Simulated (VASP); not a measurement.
# Zn23HNO23 (a cell with a defect) in VASP: relaxation of the atoms with PBE

Aim: the relaxation of the atoms of Zn23HNO23 (a cell with a defect) with PBE.

Program: VASP 6.6.1. These are calculated values, not measurements. Logs are shortened: lines on timing, memory, paths and dates and some standing lists are left out, and cuts for length are marked.

## Step 1: The crystal as given

The cell holds a defect, 48 atoms: a = 8.444 Å, b = 8.444 Å, c = 8.444 Å, α = 84.78°, β = 84.78°, γ = 84.78°.

## Step 2: Relaxation of the atoms, PBE, collinear spin, ferromagnetic start

File INCAR:

```
SYSTEM = Zn23HNO23
PREC = Normal
ENCUT = 450
EDIFF = 1E-6
ISMEAR = 0
SIGMA = 0.01
LREAL = Auto
LASPH = .True.
NELM = 150
ALGO = Normal
ISIF = 2
LWAVE = .False.
LCHARG = .False.
ISPIN = 2
MAGMOM = 0 0 0 0 0 0 0 0 0 0 0 0 0 0 0 0 0 0 0 0 0 0 0 0 0 0 0 0 0 0 0 0 0 0 0 0 0 0 0 0 0 0 0 0 0 0 0 1
LORBIT = 11
GGA = PE
IBRION = 2
NSW = 70
EDIFFG = -0.025
AMIX = 0.2
BMIX = 1E-4
AMIX_MAG = 0.8
BMIX_MAG = 1E-4
ICORELEVEL = 1
NELECT = 421.0
ISYM = 0
KPAR = 4
NCORE = 2
```

File KPOINTS:

```
Automatic mesh
0
Monkhorst
  2 2 2
  0 0 0
```

File POSCAR:

```
Zn23HNO23
1.0
    3.2865000000     -5.6923860000      5.3003900000
    3.2865020000      5.6923860000      5.3003900000
   -6.5730020000      0.0000000000      5.3003900000
Zn O N H
23 23 1 1
Direct
    0.8332755000      0.6666090000      0.9999425000
    0.1666088300      0.4999423300      0.8332758300
    0.6666088300      0.4999423300      0.3332758300
    0.9999421700      0.3332756700      0.1666091700
    0.3332755000      0.6666090000      0.4999425000
    0.6666088300      0.9999423300      0.8332758300
    0.9999421700      0.8332756700      0.6666091700
    0.3332755000      0.1666090000      0.9999425000
    0.4999421700      0.8332756700      0.1666091700
    0.8332755000      0.1666090000      0.4999425000
    0.1666088300      0.9999423300      0.3332758300
    0.8332758300      0.4999423300      0.6666088300
    0.1666091700      0.8332756700      0.9999421700
    0.4999425000      0.6666090000      0.8332755000
    0.9999425000      0.6666090000      0.3332755000
    0.3332758300      0.4999423300      0.1666088300
    0.6666091700      0.8332756700      0.4999421700
    0.9999425000      0.1666090000      0.8332755000
    0.3332758300      0.9999423300      0.6666088300
    0.6666091700      0.3332756700      0.9999421700
    0.8332758300      0.9999423300      0.1666088300
    0.1666091700      0.3332756700      0.4999421700
    0.4999425000      0.1666090000      0.3332755000
    0.6263945000      0.2930610000      0.4597275000
    0.9597278300      0.6263943300      0.7930608300
    0.7930611700      0.4597276700      0.1263941700
    0.1263945000      0.2930610000      0.9597275000
    0.4597278300      0.6263943300      0.2930608300
    0.7930611700      0.9597276700      0.6263941700
    0.1263945000      0.7930610000      0.4597275000
    0.4597278300      0.1263943300      0.7930608300
    0.6263945000      0.7930610000      0.9597275000
    0.9597278300      0.1263943300      0.2930608300
    0.2930611700      0.9597276700      0.1263941700
    0.6263941700      0.4597276700      0.7930611700
    0.9597275000      0.7930610000      0.1263945000
    0.2930608300      0.6263943300      0.9597278300
    0.7930608300      0.6263943300      0.4597278300
    0.1263941700      0.4597276700      0.2930611700
    0.4597275000      0.7930610000      0.6263945000
    0.7930608300      0.1263943300      0.9597278300
    0.1263941700      0.9597276700      0.7930611700
    0.4597275000      0.2930610000      0.1263945000
    0.6263941700      0.9597276700      0.2930611700
    0.9597275000      0.2930610000      0.6263945000
    0.2930608300      0.1263943300      0.4597278300
    0.2930611700      0.4597276700      0.6263941700
    0.4735093000      0.2208868400      0.7202127100
```

Potentials or basis: VASP PAW PBE potentials, release 64 (Zn, O, N, H).

The run is started by

```
$ cat potpaw_PBE.64/Zn/POTCAR potpaw_PBE.64/O/POTCAR potpaw_PBE.64/N/POTCAR potpaw_PBE.64/H/POTCAR > POTCAR
$ mpirun -np 8 vasp_std > vasp.out
```

OUTCAR:

```text
SYSTEM = Zn23HNO23
   PREC = Normal
   ENCUT = 450
   EDIFF = 1E-6
   ISMEAR = 0
   LREAL = Auto
   LASPH = .True.
   NELM = 150
   ISIF = 2
   ISPIN = 2
   LORBIT = 11
   GGA = PE
   IBRION = 2
   NSW = 70
   EDIFFG = -0.025
   AMIX = 0.2
   AMIX_MAG = 0.8
   NELECT = 421.0
   ISYM = 0

 ion  position               nearest neighbor table
   1  0.833  0.667  1.000-  32 2.00  26 2.00  25 2.00  36 2.01
   2  0.167  0.500  0.833-  25 2.00  27 2.00  47 2.00  37 2.01
   3  0.667  0.500  0.333-  28 2.00  24 2.00  26 2.00  38 2.01
   4  1.000  0.333  0.167-  26 2.00  33 2.00  27 2.00  39 2.01
   5  0.333  0.667  0.500-  30 2.00  47 2.00  28 2.00  40 2.01
   6  0.667  1.000  0.833-  31 2.00  32 2.00  29 2.00  41 2.01
[... 26 lines left out ...]
  33  0.960  0.126  0.293-  11 2.00   4 2.00  10 2.00  21 2.01
  34  0.293  0.960  0.126-   9 2.00   8 2.00  11 2.00  13 2.01
  35  0.626  0.460  0.793-  14 2.00  20 2.00  12 2.00
  36  0.960  0.793  0.126-  21 2.00  15 2.00  13 2.00   1 2.01
  37  0.293  0.626  0.960-  13 2.00  16 2.00  14 2.00   2 2.01
  38  0.793  0.626  0.460-  17 2.00  12 2.00  15 2.00   3 2.01
  39  0.126  0.460  0.293-  15 2.00  22 2.00  16 2.00   4 2.01
  40  0.460  0.793  0.626-  19 2.00  14 2.00  17 2.00   5 2.01
  41  0.793  0.126  0.960-  20 2.00  21 2.00  18 2.00   6 2.01
  42  0.126  0.960  0.793-  18 2.00  13 2.00  19 2.00   7 2.01
  43  0.460  0.293  0.126-  16 2.00  23 2.00  20 2.00   8 2.01
  44  0.626  0.960  0.293-  23 2.00  17 2.00  21 2.00   9 2.01
  45  0.960  0.293  0.626-  12 2.00  18 2.00  22 2.00  10 2.01
  46  0.293  0.126  0.460-  22 2.00  19 2.00  23 2.00  11 2.01
  47  0.293  0.460  0.626-   5 2.00   2 2.00  22 2.01
  48  0.474  0.221  0.720-  31 0.97

IMPORTANT INFORMATION: All symmetrisations will be switched off!
NOSYMM: (Re-)initialisation of all symmetry stuff for point group C_1.

----------------------------------------------------------------------------------------

                                     Primitive cell

  volume of cell :     594.9592

  direct lattice vectors                    reciprocal lattice vectors
     3.286500000 -5.692386000  5.300390000     0.050712495 -0.087836638  0.062888454
     3.286502000  5.692386000  5.300390000     0.050712495  0.087836621  0.062888454
    -6.573002000  0.000000000  5.300390000    -0.101424991  0.000000018  0.062888454

  length of vectors
     8.443842418  8.443843196  8.443843286     0.119339808  0.119339795  0.119339794

  position of ions in fractional coordinates (direct lattice)
     0.833275500  0.666609000  0.999942500
     0.166608830  0.499942330  0.833275830
     0.666608830  0.499942330  0.333275830
     0.999942170  0.333275670  0.166609170
     0.333275500  0.666609000  0.499942500
     0.666608830  0.999942330  0.833275830
[... 40 lines left out ...]
     0.293061170  0.459727670  0.626394170
     0.473509300  0.220886840  0.720212710

  ion indices of the primitive-cell ions
   primitive index   ion index
                 1           1
                 2           2
                 3           3
                 4           4
                 5           5
                 6           6
[... 40 lines left out ...]
                47          47
                48          48

----------------------------------------------------------------------------------------

 KPOINTS: Automatic mesh

Automatic generation of k-mesh.
 Grid dimensions read from file:
 generate k-points for:    2    2    2

 Generating k-lattice:

  Cartesian coordinates                     Fractional coordinates (reciprocal lattice)
     0.025356248 -0.043918319  0.031444227     0.500000000  0.000000000  0.000000000
     0.025356248  0.043918310  0.031444227     0.000000000  0.500000000  0.000000000
    -0.050712495  0.000000009  0.031444227    -0.000000000 -0.000000000  0.500000000

  Length of vectors
     0.059669904  0.059669898  0.059669897

  Shift w.r.t. Gamma in fractional coordinates (k-lattice)
     0.500000000  0.500000000  0.500000000

 Subroutine IBZKPT returns following result:
 ===========================================

 Found      4 irreducible k-points:

[... 32 lines left out ...]
   POTIM  = 0.5000    time-step for ionic-motion
   TEBEG  =    0.0;   TEEND  =   0.0 temperature during run
   PSTRESS=    0.0 pullay stress
   NELECT =     421.0000    total number of electrons
   NUPDOWN=      -1.0000    fix difference up-down
   EMIN   =  10.00;   EMAX   =-10.00  energy-range for DOS
   EFERMI =   0.00;   METHOD = LEGACY
   ISMEAR =     0;   SIGMA  =   0.01  broadening in eV -4-tet -1-fermi 0-gaus
   EFERMI_NEDOS =   21; number of points for ismear=-14 and -15
   IALGO  =     38    algorithm
   IMIX   =      4    mixing-type and parameters
     AMIX     =   0.20;   BMIX     =  0.00
     AMIX_MAG =   0.80;   BMIX_MAG =  0.00
  volume/ion in A,a.u.               =      12.39        83.65
  Fermi-wavevector in a.u.,A,eV,Ry     =   1.458836  2.756800 28.955952  2.128202
  Thomas-Fermi vector in A             =   2.575474
   LORBIT       =     11    0 simple, 1 ext, 2 COOP (PROOUT), +10 PAW based schemes
   GGA     = PE    functional components
   LHFCALC =     F    Hartree Fock is set to
   AEXX    =    0.0000 exact exchange contribution
   IVDW    =     0    specifies the selected vdW correction
   LEPSILON=     F    determine dielectric tensor
   LRPA    =     F    only Hartree local field effects (RPA)
 conjugate gradient relaxation of ions
 spin polarized calculation
 Gauss-broadening in eV      SIGMA  =   0.01
  energy-cutoff  :      450.00
  volume of cell :      594.96
 maximum number of plane-waves:     12913
   NGX = 29   NGY = 29   NGZ = 29

--------------------------------------- Ionic step        1  -------------------------------------------

 number of electron     420.9998718 magnetization       0.9999661

 Free energy of the ion-electron system (eV)
  ---------------------------------------------------
  ext. energy  EPLUGINS =         0.00000000
  ---------------------------------------------------
  free energy    TOTEN  =      -211.59770756 eV

  energy without entropy =     -211.59770756  energy(sigma->0) =     -211.59770756

------------------------ aborting loop because EDIFF is reached ----------------------------------------

  FORCE on cell =-STRESS in cart. coord.  units (eV):
  Direction    XX          YY          ZZ          XY          YZ          ZX
  --------------------------------------------------------------------------------------
  -------------------------------------------------------------------------------------
  Total        2.3960125      2.2659435      4.8270443     -1.0706721      0.3938566     -0.8806483
  in kB        6.4522692      6.1020039     12.9988424     -2.8832338      1.0606243     -2.3715150
  external PRESSURE =       8.5177052 kB  Pullay stress =       0.0000000 kB
[... 227 lines left out ...]
  FREE ENERGIE OF THE ION-ELECTRON SYSTEM (eV)
  ---------------------------------------------------
  free  energy   TOTEN  =      -212.0434700033 eV

  energy  without entropy=     -212.0434700033  energy(sigma->0) =     -212.04347000

[... ionic steps 4 to 28 ...]

--------------------------------------- Ionic step       29  -------------------------------------------

 number of electron     421.0000176 magnetization       1.0000004

------------------------ aborting loop because EDIFF is reached ----------------------------------------
[... 159 lines left out ...]
--------------------------------------- Ionic step       31  -------------------------------------------

 number of electron     421.0000185 magnetization       1.0000004

 Free energy of the ion-electron system (eV)
  ---------------------------------------------------
  ext. energy  EPLUGINS =         0.00000000
  ---------------------------------------------------
  free energy    TOTEN  =      -212.25698785 eV

  energy without entropy =     -212.25698785  energy(sigma->0) =     -212.25698785

 the core state eigenenergies are
   1-  1s  -9517.5951  2s  -1151.1114  2p   -996.7551  3s   -122.6685  3p    -76.8632

   2-  1s  -9517.7008  2s  -1151.2506  2p   -996.8936  3s   -122.6789  3p    -76.8649

   3-  1s  -9517.3989  2s  -1150.9221  2p   -996.5652  3s   -122.4767  3p    -76.6713
[... 63 lines left out ...]
  46-  1s   -504.1950
  47-  1s   -374.2827
  48-

 E-fermi :   0.9793     XC(G=0): -10.5853

 val. band max:        0.9177884177   @ k =   0.2500   0.2500   0.2500
 cond. band min:       2.0903404033   @ k =   0.2500  -0.2500   0.2500
 fundamental gap:      1.1725519856
 Fermi energy:         0.9792681512

 spin component 1

 k-point     1 :       0.2500    0.2500    0.2500
  band No.  band energies     occupation
      1     -18.5625      1.00000
      2     -16.9563      1.00000
      3     -16.7485      1.00000
      4     -16.6827      1.00000
      5     -16.6759      1.00000
      6     -16.5884      1.00000
[... 208 lines left out ...]
    215       4.6706      0.00000
    216       5.2861      0.00000

 Fermi energy:         0.9792681512

 spin component 2

 k-point     1 :       0.2500    0.2500    0.2500
  band No.  band energies     occupation
      1     -18.5581      1.00000
      2     -16.9516      1.00000
      3     -16.7463      1.00000
      4     -16.6777      1.00000
      5     -16.6705      1.00000
      6     -16.5864      1.00000
[... 889 lines left out ...]
    221       6.4579      0.00000
    222       6.5497      0.00000
 [bands above 222 left out]

------------------------ aborting loop because EDIFF is reached ----------------------------------------

  FORCE on cell =-STRESS in cart. coord.  units (eV):
  Direction    XX          YY          ZZ          XY          YZ          ZX
  --------------------------------------------------------------------------------------
  -------------------------------------------------------------------------------------
  Total        5.0697843      4.2693143      5.8222552      0.0019614      0.3499080     -0.4137919
  in kB       13.6525218     11.4969204     15.6788655      0.0052819      0.9422742     -1.1143084
  external PRESSURE =      13.6094359 kB  Pullay stress =       0.0000000 kB
[... 63 lines left out ...]
  FREE ENERGIE OF THE ION-ELECTRON SYSTEM (eV)
  ---------------------------------------------------
  free  energy   TOTEN  =      -212.2569878499 eV

  energy  without entropy=     -212.2569878499  energy(sigma->0) =     -212.25698785

 reached required accuracy - stopping structural energy minimisation

 total charge

# of ion       s       p       d       tot
------------------------------------------
    1        0.450   0.453   9.891  10.793
    2        0.492   0.502   9.871  10.865
    3        0.455   0.463   9.893  10.810
    4        0.455   0.469   9.896  10.820
    5        0.493   0.496   9.870  10.859
    6        0.452   0.457   9.893  10.802
[... 40 lines left out ...]
   47        1.265   2.324   0.000   3.589
   48        0.589   0.115   0.000   0.703
--------------------------------------------------
tot         48.298  92.432 227.473 368.203

 magnetization (x)

# of ion       s       p       d       tot
------------------------------------------
    1        0.000   0.001   0.001   0.003
    2       -0.005  -0.001   0.027   0.021
    3       -0.000  -0.000   0.000   0.000
    4       -0.000   0.000   0.001   0.001
    5       -0.006  -0.002   0.025   0.017
    6       -0.000   0.000   0.000   0.000
[... 40 lines left out ...]
   47        0.020   0.517   0.000   0.537
   48       -0.000   0.000   0.000   0.000
--------------------------------------------------
tot          0.005   0.608   0.089   0.703
```

It took 56 min on 8 MPI ranks of Intel Xeon Platinum 8488C (Sapphire Rapids), shared host; peak memory 0.55 GiB.

Results:

* Free energy: -212.2570 eV
* Energy gained by relaxing: 13.7 meV/atom
* Ionic steps: 31
* Largest force after relaxing: 0.020 eV/Å
* Net moment: 1.00 μB per cell
* Site moments: Zn +0.00, +0.02, -0.00; O +0.01, +0.03, +0.00, -0.00, +0.02; N +0.54; H +0.00 μB
* Valence electrons inside the program's atomic spheres: Zn 10.79, 10.87, 10.81, 10.82, 10.86, 10.80, 10.83; O 5.00, 5.01, 5.11; N 3.59; H 0.70

Forces on the atoms (eV/Å):
```
Zn  -0.006 -0.008 -0.012
Zn  -0.010  0.001  0.001
Zn  -0.004  0.003  0.001
Zn   0.010 -0.003  0.007
Zn   0.000  0.000 -0.001
Zn   0.000 -0.002 -0.009
Zn   0.003  0.004 -0.002
Zn   0.016  0.001  0.003
Zn  -0.008  0.001 -0.006
Zn   0.009 -0.002 -0.001
Zn  -0.008  0.008  0.005
Zn   0.001  0.007  0.007
Zn   0.004 -0.001  0.000
Zn   0.004 -0.003  0.004
Zn  -0.001 -0.008 -0.006
Zn  -0.014 -0.002 -0.002
Zn  -0.002 -0.006 -0.006
Zn   0.005 -0.003  0.005
Zn   0.008  0.000  0.015
Zn  -0.005  0.001  0.002
Zn  -0.007  0.002 -0.004
Zn   0.005  0.005  0.000
Zn   0.000  0.005  0.001
O   -0.009 -0.004  0.004
O    0.003 -0.002 -0.001
O   -0.006 -0.003  0.001
O   -0.001 -0.001 -0.004
O   -0.006  0.001 -0.002
O    0.004  0.003 -0.003
O    0.003 -0.005 -0.002
O    0.010  0.006  0.010
O   -0.016  0.000  0.003
O   -0.002 -0.001 -0.003
O   -0.014  0.002  0.008
O   -0.006 -0.003 -0.003
O    0.003  0.000 -0.001
O   -0.001  0.000 -0.005
O   -0.003 -0.003 -0.009
O    0.002  0.004  0.005
O    0.002  0.005 -0.002
O    0.000 -0.006 -0.002
O    0.001 -0.011 -0.002
O   -0.001  0.004  0.003
O    0.001  0.001 -0.008
O    0.009  0.008  0.001
O   -0.002  0.006  0.003
N    0.020 -0.005  0.002
H    0.009  0.004  0.005
```

Step by step:
```tsv
step	energy change (eV)	largest force (eV/Å)	pressure (GPa)
1	0.0000	1.2619	0.85
2	-0.4446	2.3993	0.91
3	-0.4458	2.2852	0.90
4	-0.2630	5.9769	1.88
5	-0.5572	0.3592	1.22
6	-0.5964	0.2705	1.25
7	-0.6114	0.1949	1.28
8	-0.6286	0.4725	1.27
9	-0.6302	0.6768	1.27
10	-0.6385	0.3528	1.31
11	-0.6416	0.1132	1.35
12	-0.6440	0.0976	1.36
13	-0.6490	0.1109	1.36
14	-0.6493	0.1948	1.39
15	-0.6507	0.1226	1.38
16	-0.6527	0.1587	1.36
17	-0.6529	0.2394	1.36
18	-0.6544	0.1459	1.36
19	-0.6555	0.0526	1.37
20	-0.6555	0.0672	1.37
21	-0.6561	0.0480	1.38
22	-0.6571	0.0370	1.37
23	-0.6565	0.1201	1.37
24	-0.6573	0.0528	1.37
25	-0.6580	0.0648	1.37
26	-0.6582	0.1506	1.37
27	-0.6586	0.0790	1.37
28	-0.6588	0.0396	1.37
29	-0.6588	0.0505	1.36
30	-0.6590	0.0421	1.36
31	-0.6593	0.0205	1.36
```

Final structure:
```xyz
48
Lattice="3.2865 -5.6924 5.3004 3.2865 5.6924 5.3004 -6.5730 0.0000 5.3004" Properties=species:S:1:pos:R:3 pbc="T T T"
Zn   -1.6591   -0.9342   13.2104
Zn   -3.2850    1.8735    7.9736
Zn    1.5560   -0.9625    7.9596
Zn    3.2498   -3.7671    7.9416
Zn   -0.0194    1.8321    7.9615
Zn    0.0342    1.8317   13.2716
Zn   -1.6328    4.7000    7.9247
Zn    1.6131   -0.8855    2.6798
Zn    3.3102    1.9029    7.9436
Zn    0.0026   -3.7536    7.9346
Zn    1.6709    4.7389    7.9063
Zn   -0.0513   -1.9012   10.5643
Zn   -3.2886    3.8059   10.5725
Zn   -1.6464    0.9133   10.5405
Zn   -0.0050    3.7651    5.2933
Zn    1.6257    0.9484    5.3336
Zn    1.6605    0.9300   10.6005
Zn   -1.6242   -4.7211   10.5962
Zn    0.0293    3.8080   10.5146
Zn   -3.2763   -1.8690   10.6125
Zn    4.9232    0.9527   10.5895
Zn   -1.6465    0.8933    5.3455
Zn   -0.0059   -1.8980    5.3514
O     0.0285   -1.9369    7.2787
O    -0.0141   -1.8939   12.6280
O     3.2579   -1.8771    7.3365
O    -4.9681    0.9695    7.3019
O     1.6766    0.9525    7.3384
O     1.6611    0.9190   12.6135
O     0.0344    3.7825    7.3113
O    -3.2715   -1.8951    7.3024
O    -1.6155    0.9842   12.6055
O     1.6442   -4.7587    7.2873
O     3.3352    3.8005    7.2867
O    -1.6660   -0.9556   10.0680
O     4.9224   -0.9454    9.9473
O    -3.3145    1.9077    9.9988
O     1.6414   -0.9645    9.9825
O     0.0002    1.8805    4.6347
O     0.0247    1.9061    9.9996
O    -3.2880   -3.7872    9.9617
O    -1.6296    4.7510    9.9595
O     1.6363   -0.9430    4.6546
O     3.2860    1.8962    9.9458
O     0.0069   -3.8112    9.9306
O    -1.6218   -0.9625    4.6028
N    -1.6631    1.1416    7.2517
H    -2.4470   -1.4684    7.6392
```

Caveat: the cell is charged against a uniform background, so pressure and absolute levels hang on convention; the cutoff is under 1.25 times the usual one of these potentials, so pressure, stress and relaxed cells hold a basis-set (Pulay) error.
